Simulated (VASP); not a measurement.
# BiPd3 (Fm-3m) in VASP: a series of runs

Runs on BiPd3. Level: PBEsol. Tasks: single point.

All numbers are computed with VASP 6.6.1; they aren't measurements. Logs are shortened: lines on timing, memory, paths and dates and some standing lists are left out, and cuts for length are marked.

**1. The cell of the first run**

Symmetry: Fm-3m, No. 225, cubic system. Conventional cell: a = 6.526 Å, b = 6.526 Å, c = 6.526 Å, α = 90.00°, β = 90.00°, γ = 90.00°. Bi (site symmetry m-3m) has 14 Pd at 2.83 to 3.26 Å within 3.7 Å. Pd (site symmetry -43m) has 4 Bi at 2.83 Å and 10 Pd at 2.83 to 3.26 Å within 3.7 Å. Pd (site symmetry m-3m) has 8 Pd at 2.83 Å and 6 Bi at 3.26 Å within 3.7 Å.

**2. Single point, PBEsol**

Contents of INCAR:

```
ALGO = Normal
EDIFF = 1E-6
ENCUT = 520
GGA = PS
ISIF = 2
ISMEAR = 1
LASPH = True
LCHARG = False
LREAL = False
LWAVE = False
NBANDS = 30
NELM = 100
PREC = Accurate
SIGMA = 0.1
```

Contents of KPOINTS:

```
k-points
0
Gamma
  6 6 6
```

Contents of POSCAR:

```
BiPd3
1.0
    0.0000000000      3.2630900000      3.2630900000
    3.2630900000      0.0000000000      3.2630900000
    3.2630900000      3.2630900000      0.0000000000
Bi Pd
1 3
Direct
    0.5000000000      0.5000000000      0.5000000000
    0.7500000000      0.7500000000      0.7500000000
    0.2500000000      0.2500000000      0.2500000000
    0.0000000000      0.0000000000      0.0000000000
```

Potentials or basis: VASP PAW PBE potentials, release 64 (Bi_d, Pd).

Command:

```bash
$ cat potpaw_PBE.64/Bi_d/POTCAR potpaw_PBE.64/Pd/POTCAR > POTCAR
$ mpirun -np 1 vasp_std > vasp.out
```

OUTCAR:

```text
EDIFF = 1E-6
   ENCUT = 520
   GGA = PS
   ISIF = 2
   ISMEAR = 1
   LASPH = True
   LREAL = False
   NELM = 100
   PREC = Accurate

 ion  position               nearest neighbor table
   1  0.500  0.500  0.500-   3 2.83   3 2.83   3 2.83   2 2.83   3 2.83   2 2.83   2 2.83   2 2.83
                             4 3.26   4 3.26   4 3.26   4 3.26   4 3.26   4 3.26
   2  0.750  0.750  0.750-   1 2.83   1 2.83   1 2.83   1 2.83   4 2.83   4 2.83   4 2.83   4 2.83
                             3 3.26   3 3.26   3 3.26   3 3.26   3 3.26   3 3.26
   3  0.250  0.250  0.250-   4 2.83   4 2.83   4 2.83   1 2.83   4 2.83   1 2.83   1 2.83   1 2.83
                             2 3.26   2 3.26   2 3.26   2 3.26   2 3.26   2 3.26
   4  0.000  0.000  0.000-   2 2.83   2 2.83   2 2.83   2 2.83   3 2.83   3 2.83   3 2.83   3 2.83
                             1 3.26   1 3.26   1 3.26   1 3.26   1 3.26   1 3.26

  LATTYP: Found a face centered cubic cell.
 ALAT       =     6.5261800000

  Lattice vectors:

 A1 = (   0.0000000000,   3.2630900000,   3.2630900000)
 A2 = (   3.2630900000,   0.0000000000,   3.2630900000)
 A3 = (   3.2630900000,   3.2630900000,   0.0000000000)

Analysis of symmetry for initial positions (statically):
=====================================================================
 Subroutine PRICEL returns:
 Original cell was already a primitive cell.

 Routine SETGRP: Setting up the symmetry group for a
 face centered cubic supercell.

 Subroutine GETGRP returns: Found 48 space group operations
 (whereof 48 operations were pure point group operations)
 out of a pool of 48 trial point group operations.

The static configuration has the point symmetry O_h .

Analysis of symmetry for dynamics (positions and initial velocities):
=====================================================================
 Subroutine PRICEL returns:
 Original cell was already a primitive cell.

 Routine SETGRP: Setting up the symmetry group for a
 face centered cubic supercell.

 Subroutine GETGRP returns: Found 48 space group operations
 (whereof 48 operations were pure point group operations)
 out of a pool of 48 trial point group operations.

The dynamic configuration has the point symmetry O_h .

 Subroutine INISYM returns: Found 48 space group operations
 (whereof 48 operations are pure point group operations),
 and found     1 'primitive' translations

----------------------------------------------------------------------------------------

                                     Primitive cell

  volume of cell :      69.4892

  direct lattice vectors                    reciprocal lattice vectors
     0.000000000  3.263090000  3.263090000    -0.153228995  0.153228995  0.153228995
     3.263090000  0.000000000  3.263090000     0.153228995 -0.153228995  0.153228995
     3.263090000  3.263090000  0.000000000     0.153228995  0.153228995 -0.153228995

  length of vectors
     4.614706133  4.614706133  4.614706133     0.265400404  0.265400404  0.265400404

  position of ions in fractional coordinates (direct lattice)
     0.500000000  0.500000000  0.500000000
     0.750000000  0.750000000  0.750000000
     0.250000000  0.250000000  0.250000000
     0.000000000  0.000000000  0.000000000

  ion indices of the primitive-cell ions
   primitive index   ion index
                 1           1
                 2           2
                 3           3
                 4           4

----------------------------------------------------------------------------------------

 KPOINTS: k-points

Automatic generation of k-mesh.
 Grid dimensions read from file:
 generate k-points for:    6    6    6

 Generating k-lattice:

  Cartesian coordinates                     Fractional coordinates (reciprocal lattice)
    -0.025538166  0.025538166  0.025538166     0.166666667  0.000000000  0.000000000
     0.025538166 -0.025538166  0.025538166     0.000000000  0.166666667  0.000000000
     0.025538166  0.025538166 -0.025538166     0.000000000  0.000000000  0.166666667

  Length of vectors
     0.044233401  0.044233401  0.044233401

  Shift w.r.t. Gamma in fractional coordinates (k-lattice)
     0.000000000  0.000000000  0.000000000

 Subroutine IBZKPT returns following result:
 ===========================================

 Found     16 irreducible k-points:

 Following reciprocal coordinates:
            Coordinates               Weight
  0.000000  0.000000  0.000000      1.000000
  0.166667  0.000000  0.000000      8.000000
  0.333333  0.000000  0.000000      8.000000
  0.500000  0.000000  0.000000      4.000000
  0.166667  0.166667  0.000000      6.000000
  0.333333  0.166667  0.000000     24.000000
[... 8 lines left out ...]
 -0.333333  0.333333  0.166667     24.000000
 -0.333333  0.500000  0.166667     12.000000
   k-points           NKPTS =     16   k-points in BZ     NKDIM =     16   number of bands    NBANDS=     30
   number of dos      NEDOS =    301   number of ions     NIONS =      4
   total plane-waves  NPLWV =  46656
   dimension x,y,z NGX =    36 NGY =   36 NGZ =   36
   dimension x,y,z NGXF=    72 NGYF=   72 NGZF=   72
   ions per type =               1   3
   NGX,Y,Z   is equivalent  to a cutoff of  12.97, 12.97, 12.97 a.u.
   NGXF,Y,Z  is equivalent  to a cutoff of  25.94, 25.94, 25.94 a.u.
 SYSTEM =  unknown system
   PREC   = accura    normal or accurate (medium, high low for compatibility)
   ISTART =      0    job   : 0-new  1-cont  2-samecut
   ICHARG =      2    charge: 1-file 2-atom 10-const
   ISPIN  =      1    spin polarized calculation?
   LNONCOLLINEAR =      F non collinear calculations
   LSORBIT =      F    spin-orbit coupling
   LASPH  =      T    aspherical Exc in radial PAW
   ENCUT  =  520.0 eV  38.22 Ry    6.18 a.u.   8.58  8.58  8.58*2*pi/ulx,y,z
   NELM   =    100;   NELMIN=  2; NELMDL= -5     # of ELM steps
   EDIFF  = 0.1E-05   stopping-criterion for ELM
   LREAL  =      F    real-space projection
   EDIFFG = 0.1E-04   stopping-criterion for IOM
   NSW    =      0    number of steps for IOM
   IBRION =     -1    ionic relax: 0-MD 1-quasi-New 2-CG
   NFREE  =      0    steps in history (QN), initial steepest desc. (CG)
   ISIF   =      2    stress and relaxation
   ISYM   =      2    0-nonsym 1-usesym 2-fastsym
   POTIM  = 0.5000    time-step for ionic-motion
   TEBEG  =    0.0;   TEEND  =   0.0 temperature during run
   PSTRESS=    0.0 pullay stress
   NELECT =      45.0000    total number of electrons
   NUPDOWN=      -1.0000    fix difference up-down
   EMIN   =  10.00;   EMAX   =-10.00  energy-range for DOS
   EFERMI =   0.00;   METHOD = LEGACY
   ISMEAR =     1;   SIGMA  =   0.10  broadening in eV -4-tet -1-fermi 0-gaus
   EFERMI_NEDOS =   21; number of points for ismear=-14 and -15
   IALGO  =     38    algorithm
   IMIX   =      4    mixing-type and parameters
     AMIX     =   0.40;   BMIX     =  1.00
     AMIX_MAG =   1.60;   BMIX_MAG =  1.00
  volume/ion in A,a.u.               =      17.37       117.23
  Fermi-wavevector in a.u.,A,eV,Ry     =   1.416359  2.676530 27.294270  2.006072
  Thomas-Fermi vector in A             =   2.537702
   LORBIT       =      0    0 simple, 1 ext, 2 COOP (PROOUT), +10 PAW based schemes
   GGA     = PS    functional components
   LHFCALC =     F    Hartree Fock is set to
   AEXX    =    0.0000 exact exchange contribution
   IVDW    =     0    specifies the selected vdW correction
   LEPSILON=     F    determine dielectric tensor
   LRPA    =     F    only Hartree local field effects (RPA)
 non-spin polarized calculation
 Methfessel and Paxton  Order N= 1 SIGMA  =   0.10
  energy-cutoff  :      520.00
  volume of cell :       69.49
 maximum number of plane-waves:      1895
 NGX is ok and might be reduce to    36
   NGX = 17   NGY = 17   NGZ = 17

 number of electron      44.9999996 magnetization

 Free energy of the ion-electron system (eV)
  ---------------------------------------------------
  ext. energy  EPLUGINS =         0.00000000
  ---------------------------------------------------
  free energy    TOTEN  =       -23.06329644 eV

  energy without entropy =      -23.06455573  energy(sigma->0) =      -23.06371620

 E-fermi :   9.9250     XC(G=0): -12.6844

 val. band max:        9.8444185624   @ k =   0.5000   0.3333   0.0000
 cond. band min:       9.9486953408   @ k =  -0.3333   0.3333   0.1667
 fundamental gap:      0.1042767783
 Fermi energy:         9.9249668408

 k-point     1 :       0.0000    0.0000    0.0000
  band No.  band energies     occupation
      1     -12.8276      2.00000
      2     -12.8276      2.00000
      3     -12.8276      2.00000
      4     -12.7908      2.00000
      5     -12.7908      2.00000
      6      -2.3883      2.00000
[... 22 lines left out ...]
     29      15.8877      0.00000
     30      16.9740      0.00000

 k-point     2 :       0.1667    0.0000    0.0000
  band No.  band energies     occupation
      1     -12.8287      2.00000
      2     -12.8270      2.00000
      3     -12.8270      2.00000
      4     -12.7897      2.00000
      5     -12.7897      2.00000
      6      -2.2050      2.00000
[... 22 lines left out ...]
     29      16.3943      0.00000
     30      17.5411      0.00000

 k-point     3 :       0.3333    0.0000    0.0000
  band No.  band energies     occupation
      1     -12.8308      2.00000
      2     -12.8258      2.00000
      3     -12.8258      2.00000
      4     -12.7874      2.00000
      5     -12.7874      2.00000
      6      -1.7924      2.00000
[... 22 lines left out ...]
     29      17.0495      0.00000
     30      18.9973      0.00000

 k-point     4 :       0.5000    0.0000    0.0000
  band No.  band energies     occupation
      1     -12.8319      2.00000
      2     -12.8252      2.00000
      3     -12.8252      2.00000
      4     -12.7863      2.00000
      5     -12.7863      2.00000
      6      -1.5543      2.00000
[... 22 lines left out ...]
     29      19.2549      0.00000
     30      20.4385      0.00000

 k-point     5 :       0.1667    0.1667    0.0000
  band No.  band energies     occupation
      1     -12.8302      2.00000
      2     -12.8261      2.00000
      3     -12.8261      2.00000
      4     -12.7903      2.00000
      5     -12.7887      2.00000
      6      -2.1483      2.00000
[... 22 lines left out ...]
     29      16.0132      0.00000
     30      18.3209      0.00000
[... 262 lines left out ...]
     29      19.5077      0.00000
     30      21.7182      0.00000

 k-point    14 :       0.5000    0.3333    0.1667
  band No.  band energies     occupation
      1     -12.8325      2.00000
      2     -12.8260      2.00000
      3     -12.8236      2.00000
      4     -12.7893      2.00000
      5     -12.7849      2.00000
      6      -1.5633      2.00000
[... 22 lines left out ...]
     29      17.8924      0.00000
     30      20.1882      0.00000

 k-point    15 :      -0.3333    0.3333    0.1667
  band No.  band energies     occupation
      1     -12.8303      2.00000
      2     -12.8288      2.00000
      3     -12.8229      2.00000
      4     -12.7890      2.00000
      5     -12.7844      2.00000
      6      -1.4285      2.00000
[... 22 lines left out ...]
     29      18.3259      0.00000
     30      19.3870      0.00000

 k-point    16 :      -0.3333    0.5000    0.1667
  band No.  band energies     occupation
      1     -12.8342      2.00000
      2     -12.8260      2.00000
      3     -12.8219      2.00000
      4     -12.7907      2.00000
      5     -12.7833      2.00000
      6      -1.3913      2.00000
[... 22 lines left out ...]
     29      19.7922      0.00000
     30      20.4786      0.00000

------------------------ aborting loop because EDIFF is reached ----------------------------------------

  FORCE on cell =-STRESS in cart. coord.  units (eV):
  Direction    XX          YY          ZZ          XY          YZ          ZX
  --------------------------------------------------------------------------------------
  -------------------------------------------------------------------------------------
  Total       -1.4289864     -1.4289864     -1.4289864      0.0000000     -0.0000000      0.0000000
  in kB      -32.9474293    -32.9474293    -32.9474293      0.0000000     -0.0000000      0.0000000
  external PRESSURE =     -32.9474293 kB  Pullay stress =       0.0000000 kB

 VOLUME and BASIS-vectors are now :
 -----------------------------------------------------------------------------
  energy-cutoff  :      520.00
  volume of cell :       69.49
      direct lattice vectors                 reciprocal lattice vectors
     0.000000000  3.263090000  3.263090000    -0.153228995  0.153228995  0.153228995
     3.263090000  0.000000000  3.263090000     0.153228995 -0.153228995  0.153228995
     3.263090000  3.263090000  0.000000000     0.153228995  0.153228995 -0.153228995

 POSITION                                       TOTAL-FORCE (eV/Angst)
 -----------------------------------------------------------------------------------
      3.26309      3.26309      3.26309        -0.000000      0.000000      0.000000
      4.89464      4.89464      4.89464        -0.000000     -0.000000     -0.000000
      1.63155      1.63155      1.63155         0.000000      0.000000      0.000000
      0.00000      0.00000      0.00000        -0.000000      0.000000      0.000000
 -----------------------------------------------------------------------------------
    total drift:                                0.000000      0.000000      0.000000

  FREE ENERGIE OF THE ION-ELECTRON SYSTEM (eV)
  ---------------------------------------------------
  free  energy   TOTEN  =       -23.0632964427 eV

  energy  without entropy=      -23.0645557275  energy(sigma->0) =      -23.06371620
```

It took 66 s on 1 thread of AMD EPYC 7R13, shared host; peak memory 0.18 GiB.

What came out:

```yaml
Free_energy: -23.0633 eV
Pressure: -3.3 GPa
Band_gap_on_the_k_mesh: zero (an odd number of electrons rules out a gap without spin polarisation)
```

Caveat: the cell stands under tension; the PAW data sets were made with another functional, which shifts forces and pressure a little; spin-orbit coupling is left out, which moves the levels of the heavy elements.

[end of part 1 of 2]

The gap in the log of VASP goes by the Fermi energy; the results here count the filled bands.